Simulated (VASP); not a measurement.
# Mg3Zn (Pm-3m) in VASP: further runs

Mg3Zn is run at these levels: PBEsol; tasks: single point.

Program: VASP 6.6.1. These are calculated values, not measurements. Logs are shortened: lines on timing, memory, paths and dates and some standing lists are left out, and cuts for length are marked.

### 1 The cell of the first run

It takes space group Pm-3m (No. 221, cubic). Conventional cell: a = 4.276 Å, b = 4.276 Å, c = 4.276 Å, α = 90.00°, β = 90.00°, γ = 90.00°. Within 4.0 Å of Mg (site symmetry 4/mmm) lie 8 Mg at 3.02 Å and 4 Zn at 3.02 Å. Zn (site symmetry m-3m) has 12 Mg at 3.02 Å within 4.0 Å.

### 2 Single point, PBEsol

Contents of INCAR:

```
PREC = Accurate ; ENCUT = 600
EDIFF = 1E-6 ; ISMEAR = 1
SIGMA = 0.1 ; LREAL = F
LASPH = T ; NELM = 120
ALGO = Normal ; ISIF = 2
LWAVE = F ; LCHARG = T
GGA = PS ; LELF = T
LVHAR = T ; NBANDS = 17
GGA_COMPAT = F
```

Contents of KPOINTS:

```
Automatic mesh
0
Gamma
  6 6 6
```

Contents of POSCAR:

```
Mg3Zn
1.0
    4.2755170000      0.0000000000      0.0000000000
    0.0000000000      4.2755170000      0.0000000000
    0.0000000000      0.0000000000      4.2755170000
Mg Zn
3 1
Direct
    0.5000000000      0.5000000000      0.0000000000
    0.5000000000      0.0000000000      0.5000000000
    0.0000000000      0.5000000000      0.5000000000
    0.0000000000      0.0000000000      0.0000000000
```

Potentials or basis: VASP PAW PBE potentials, release 64 (Mg, Zn).

Command:

```console
> cat potpaw_PBE.64/Mg/POTCAR potpaw_PBE.64/Zn/POTCAR > POTCAR
> mpirun -np 1 vasp_std > vasp.out
```

OUTCAR:

```text
PREC = Accurate
   ENCUT = 600
   EDIFF = 1E-6
   ISMEAR = 1
   LREAL = F
   LASPH = T
   NELM = 120
   ISIF = 2
   GGA = PS

 ion  position               nearest neighbor table
   1  0.500  0.500  0.000-   2 3.02   3 3.02   4 3.02   2 3.02   3 3.02   2 3.02   4 3.02   2 3.02
                             3 3.02   4 3.02   3 3.02   4 3.02
   2  0.500  0.000  0.500-   1 3.02   3 3.02   4 3.02   1 3.02   4 3.02   1 3.02   3 3.02   1 3.02
                             3 3.02   4 3.02   4 3.02   3 3.02
   3  0.000  0.500  0.500-   1 3.02   2 3.02   4 3.02   1 3.02   4 3.02   2 3.02   4 3.02   4 3.02
                             1 3.02   2 3.02   1 3.02   2 3.02
   4  0.000  0.000  0.000-   1 3.02   2 3.02   3 3.02   2 3.02   3 3.02   1 3.02   3 3.02   3 3.02
                             1 3.02   2 3.02   2 3.02   1 3.02

  LATTYP: Found a simple cubic cell.
 ALAT       =     4.2755170000

  Lattice vectors:

 A1 = (   4.2755170000,   0.0000000000,   0.0000000000)
 A2 = (   0.0000000000,   4.2755170000,   0.0000000000)
 A3 = (   0.0000000000,   0.0000000000,   4.2755170000)

Analysis of symmetry for initial positions (statically):
=====================================================================
 Subroutine PRICEL returns:
 Original cell was already a primitive cell.

 Routine SETGRP: Setting up the symmetry group for a
 simple cubic supercell.

 Subroutine GETGRP returns: Found 48 space group operations
 (whereof 48 operations were pure point group operations)
 out of a pool of 48 trial point group operations.

The static configuration has the point symmetry O_h .

Analysis of symmetry for dynamics (positions and initial velocities):
=====================================================================
 Subroutine PRICEL returns:
 Original cell was already a primitive cell.

 Routine SETGRP: Setting up the symmetry group for a
 simple cubic supercell.

 Subroutine GETGRP returns: Found 48 space group operations
 (whereof 48 operations were pure point group operations)
 out of a pool of 48 trial point group operations.

The dynamic configuration has the point symmetry O_h .

 Subroutine INISYM returns: Found 48 space group operations
 (whereof 48 operations are pure point group operations),
 and found     1 'primitive' translations

----------------------------------------------------------------------------------------

                                     Primitive cell

  volume of cell :      78.1566

  direct lattice vectors                    reciprocal lattice vectors
     4.275517000  0.000000000  0.000000000     0.233889843  0.000000000  0.000000000
     0.000000000  4.275517000  0.000000000     0.000000000  0.233889843  0.000000000
     0.000000000  0.000000000  4.275517000     0.000000000  0.000000000  0.233889843

  length of vectors
     4.275517000  4.275517000  4.275517000     0.233889843  0.233889843  0.233889843

  position of ions in fractional coordinates (direct lattice)
     0.500000000  0.500000000  0.000000000
     0.500000000  0.000000000  0.500000000
     0.000000000  0.500000000  0.500000000
     0.000000000  0.000000000  0.000000000

  ion indices of the primitive-cell ions
   primitive index   ion index
                 1           1
                 2           2
                 3           3
                 4           4

----------------------------------------------------------------------------------------

 KPOINTS: Automatic mesh

Automatic generation of k-mesh.
 Grid dimensions read from file:
 generate k-points for:    6    6    6

 Generating k-lattice:

  Cartesian coordinates                     Fractional coordinates (reciprocal lattice)
     0.038981641  0.000000000  0.000000000     0.166666667  0.000000000  0.000000000
     0.000000000  0.038981641  0.000000000     0.000000000  0.166666667  0.000000000
     0.000000000  0.000000000  0.038981641     0.000000000  0.000000000  0.166666667

  Length of vectors
     0.038981641  0.038981641  0.038981641

  Shift w.r.t. Gamma in fractional coordinates (k-lattice)
     0.000000000  0.000000000  0.000000000

 Subroutine IBZKPT returns following result:
 ===========================================

 Found     20 irreducible k-points:

 Following reciprocal coordinates:
            Coordinates               Weight
  0.000000  0.000000  0.000000      1.000000
  0.166667  0.000000  0.000000      6.000000
  0.333333  0.000000  0.000000      6.000000
  0.500000  0.000000  0.000000      3.000000
  0.166667  0.166667  0.000000     12.000000
  0.333333  0.166667  0.000000     24.000000
[... 12 lines left out ...]
  0.500000  0.500000  0.333333      6.000000
  0.500000  0.500000  0.500000      1.000000
   k-points           NKPTS =     20   k-points in BZ     NKDIM =     20   number of bands    NBANDS=     17
   number of dos      NEDOS =    301   number of ions     NIONS =      4
   total plane-waves  NPLWV =  46656
   dimension x,y,z NGX =    36 NGY =   36 NGZ =   36
   dimension x,y,z NGXF=    72 NGYF=   72 NGZF=   72
   ions per type =               3   1
   NGX,Y,Z   is equivalent  to a cutoff of  14.00, 14.00, 14.00 a.u.
   NGXF,Y,Z  is equivalent  to a cutoff of  28.00, 28.00, 28.00 a.u.
 SYSTEM =  unknown system
   PREC   = accura    normal or accurate (medium, high low for compatibility)
   ISTART =      0    job   : 0-new  1-cont  2-samecut
   ICHARG =      2    charge: 1-file 2-atom 10-const
   ISPIN  =      1    spin polarized calculation?
   LNONCOLLINEAR =      F non collinear calculations
   LSORBIT =      F    spin-orbit coupling
   LASPH  =      T    aspherical Exc in radial PAW
   ENCUT  =  600.0 eV  44.10 Ry    6.64 a.u.   8.54  8.54  8.54*2*pi/ulx,y,z
   NELM   =    120;   NELMIN=  2; NELMDL= -5     # of ELM steps
   EDIFF  = 0.1E-05   stopping-criterion for ELM
   LREAL  =      F    real-space projection
   EDIFFG = 0.1E-04   stopping-criterion for IOM
   NSW    =      0    number of steps for IOM
   IBRION =     -1    ionic relax: 0-MD 1-quasi-New 2-CG
   NFREE  =      0    steps in history (QN), initial steepest desc. (CG)
   ISIF   =      2    stress and relaxation
   ISYM   =      2    0-nonsym 1-usesym 2-fastsym
   POTIM  = 0.5000    time-step for ionic-motion
   TEBEG  =    0.0;   TEEND  =   0.0 temperature during run
   PSTRESS=    0.0 pullay stress
   NELECT =      18.0000    total number of electrons
   NUPDOWN=      -1.0000    fix difference up-down
   EMIN   =  10.00;   EMAX   =-10.00  energy-range for DOS
   EFERMI =   0.00;   METHOD = LEGACY
   ISMEAR =     1;   SIGMA  =   0.10  broadening in eV -4-tet -1-fermi 0-gaus
   EFERMI_NEDOS =   21; number of points for ismear=-14 and -15
   IALGO  =     38    algorithm
   IMIX   =      4    mixing-type and parameters
     AMIX     =   0.40;   BMIX     =  1.00
     AMIX_MAG =   1.60;   BMIX_MAG =  1.00
  volume/ion in A,a.u.               =      19.54       131.86
  Fermi-wavevector in a.u.,A,eV,Ry     =   1.003484  1.896309 13.700791  1.006980
  Thomas-Fermi vector in A             =   2.136038
   LORBIT       =      0    0 simple, 1 ext, 2 COOP (PROOUT), +10 PAW based schemes
   GGA     = PS    functional components
   LHFCALC =     F    Hartree Fock is set to
   AEXX    =    0.0000 exact exchange contribution
   IVDW    =     0    specifies the selected vdW correction
   LEPSILON=     F    determine dielectric tensor
   LRPA    =     F    only Hartree local field effects (RPA)
 non-spin polarized calculation
 Methfessel and Paxton  Order N= 1 SIGMA  =   0.10
  energy-cutoff  :      600.00
  volume of cell :       78.16
 maximum number of plane-waves:      2629
 NGX is ok and might be reduce to    36
   NGX = 17   NGY = 17   NGZ = 17

 number of electron      17.9999997 magnetization

 Free energy of the ion-electron system (eV)
  ---------------------------------------------------
  ext. energy  EPLUGINS =         0.00000000
  ---------------------------------------------------
  free energy    TOTEN  =        -6.77497224 eV

  energy without entropy =       -6.77346647  energy(sigma->0) =       -6.77447032

 E-fermi :   2.8398     XC(G=0):  -9.3950

 val. band max:        2.8103725018   @ k =   0.3333   0.3333   0.1667
 cond. band min:       2.8530763766   @ k =   0.1667   0.0000   0.0000
 fundamental gap:      0.0427038748
 Fermi energy:         2.8397731087

 k-point     1 :       0.0000    0.0000    0.0000
  band No.  band energies     occupation
      1      -4.9776      2.00000
      2      -4.2151      2.00000
      3      -4.2151      2.00000
      4      -4.1487      2.00000
      5      -4.1487      2.00000
      6      -4.1487      2.00000
[... 9 lines left out ...]
     16      10.2397      0.00000
     17      10.2397      0.00000

 k-point     2 :       0.1667    0.0000    0.0000
  band No.  band energies     occupation
      1      -4.7519      2.00000
      2      -4.2121      2.00000
      3      -4.1987      2.00000
      4      -4.1563      2.00000
      5      -4.1563      2.00000
      6      -4.1477      2.00000
[... 9 lines left out ...]
     16      10.0149      0.00000
     17      10.4348      0.00000

 k-point     3 :       0.3333    0.0000    0.0000
  band No.  band energies     occupation
      1      -4.2584      2.00000
      2      -4.2061      2.00000
      3      -4.1714      2.00000
      4      -4.1714      2.00000
      5      -4.1458      2.00000
      6      -3.9852      2.00000
[... 9 lines left out ...]
     16       9.4945      0.00000
     17      10.9892      0.00000

 k-point     4 :       0.5000    0.0000    0.0000
  band No.  band energies     occupation
      1      -4.2072      2.00000
      2      -4.2031      2.00000
      3      -4.1788      2.00000
      4      -4.1788      2.00000
      5      -4.1448      2.00000
      6      -3.1158      2.00000
[... 9 lines left out ...]
     16      11.5204      0.00000
     17      12.0990      0.00000

 k-point     5 :       0.1667    0.1667    0.0000
  band No.  band energies     occupation
      1      -4.5319      2.00000
      2      -4.2025      2.00000
      3      -4.1910      2.00000
      4      -4.1581      2.00000
      5      -4.1559      2.00000
      6      -4.1544      2.00000
[... 9 lines left out ...]
     16       9.5094      0.00000
     17       9.7080      0.00000

 k-point     6 :       0.3333    0.1667    0.0000
  band No.  band energies     occupation
      1      -4.2211      2.00000
      2      -4.1987      2.00000
      3      -4.1759      2.00000
      4      -4.1699      2.00000
      5      -4.1528      2.00000
      6      -3.7954      2.00000
[... 9 lines left out ...]
     16       9.4536      0.00000
     17       9.9585      0.00000

 k-point     7 :       0.5000    0.1667    0.0000
  band No.  band energies     occupation
      1      -4.2055      2.00000
      2      -4.2000      2.00000
      3      -4.1771      2.00000
      4      -4.1716      2.00000
      5      -4.1517      2.00000
      6      -2.9230      2.00000
[... 9 lines left out ...]
     16       9.9139      0.00000
     17      10.1218      0.00000

 k-point     8 :       0.3333    0.3333    0.0000
  band No.  band energies     occupation
      1      -4.2366      2.00000
      2      -4.1963      2.00000
      3      -4.1675      2.00000
      4      -4.1661      2.00000
      5      -4.1327      2.00000
      6      -3.1487      2.00000
[... 9 lines left out ...]
     16       9.6147      0.00000
     17      10.1328      0.00000
[... 123 lines left out ...]
      1      -4.2425      2.00000
      2      -4.1913      2.00000
      3      -4.1815      2.00000
      4      -4.1664      2.00000
      5      -4.1155      2.00000
      6      -2.1103      2.00000
[... 9 lines left out ...]
     16      11.2515      0.00000
     17      11.6350      0.00000

 k-point    16 :       0.5000    0.5000    0.1667
  band No.  band energies     occupation
      1      -4.2588      2.00000
      2      -4.1887      2.00000
      3      -4.1887      2.00000
      4      -4.1637      2.00000
      5      -4.0966      2.00000
      6      -1.4018      2.00000
[... 9 lines left out ...]
     16      10.2597      0.00000
     17      10.3104      0.00000

 k-point    17 :       0.3333    0.3333    0.3333
  band No.  band energies     occupation
      1      -4.2265      2.00000
      2      -4.2075      2.00000
      3      -4.2075      2.00000
      4      -4.1276      2.00000
      5      -4.1276      2.00000
      6      -2.2803      2.00000
[... 9 lines left out ...]
     16      11.3567      0.00000
     17      13.0347      0.00000

 k-point    18 :       0.5000    0.3333    0.3333
  band No.  band energies     occupation
      1      -4.2338      2.00000
      2      -4.2199      2.00000
      3      -4.2076      2.00000
      4      -4.1266      2.00000
      5      -4.1090      2.00000
      6      -1.4962      2.00000
[... 9 lines left out ...]
     16      12.0768      0.00000
     17      12.8218      0.00000

 k-point    19 :       0.5000    0.5000    0.3333
  band No.  band energies     occupation
      1      -4.2427      2.00000
      2      -4.2200      2.00000
      3      -4.2200      2.00000
      4      -4.1178      2.00000
      5      -4.0964      2.00000
      6      -0.8132      2.00000
[... 9 lines left out ...]
     16      13.1490      0.00000
     17      13.2139      0.00000

 k-point    20 :       0.5000    0.5000    0.5000
  band No.  band energies     occupation
      1      -4.2348      2.00000
      2      -4.2348      2.00000
      3      -4.2348      2.00000
      4      -4.0963      2.00000
      5      -4.0963      2.00000
      6      -0.1568      2.00000
[... 9 lines left out ...]
     16      15.3440      0.00000
     17      15.6457      0.00000

------------------------ aborting loop because EDIFF is reached ----------------------------------------

  FORCE on cell =-STRESS in cart. coord.  units (eV):
  Direction    XX          YY          ZZ          XY          YZ          ZX
  --------------------------------------------------------------------------------------
  -------------------------------------------------------------------------------------
  Total        0.2266705      0.2266705      0.2266705      0.0000000     -0.0000000      0.0000000
  in kB        4.6466470      4.6466470      4.6466470      0.0000000     -0.0000000      0.0000000
  external PRESSURE =       4.6466470 kB  Pullay stress =       0.0000000 kB

 VOLUME and BASIS-vectors are now :
 -----------------------------------------------------------------------------
  energy-cutoff  :      600.00
  volume of cell :       78.16
      direct lattice vectors                 reciprocal lattice vectors
     4.275517000  0.000000000  0.000000000     0.233889843  0.000000000  0.000000000
     0.000000000  4.275517000  0.000000000     0.000000000  0.233889843  0.000000000
     0.000000000  0.000000000  4.275517000     0.000000000  0.000000000  0.233889843

 POSITION                                       TOTAL-FORCE (eV/Angst)
 -----------------------------------------------------------------------------------
      2.13776      2.13776      0.00000         0.000000      0.000000      0.000000
      2.13776      0.00000      2.13776         0.000000      0.000000      0.000000
      0.00000      2.13776      2.13776         0.000000      0.000000      0.000000
      0.00000      0.00000      0.00000         0.000000      0.000000      0.000000
 -----------------------------------------------------------------------------------
    total drift:                                0.000000     -0.000000     -0.000000

  FREE ENERGIE OF THE ION-ELECTRON SYSTEM (eV)
  ---------------------------------------------------
  free  energy   TOTEN  =        -6.7749722420 eV

  energy  without entropy=       -6.7734664691  energy(sigma->0) =       -6.77447032
```

Run time: 25 s. Hardware: 1 thread of Intel Xeon 8259CL, shared host; peak memory 0.21 GiB.

Results:

* Free energy: -6.7750 eV
* Pressure: 0.5 GPa
* Band gap on the k mesh: zero (bands 9 and 10 overlap by 3.31 eV)

Caveat: the PAW data sets were made with another functional, which shifts forces and pressure a little.

(Part 1 of 2 ends here.)

The gap in the log of VASP goes by the Fermi energy; the results here count the filled bands.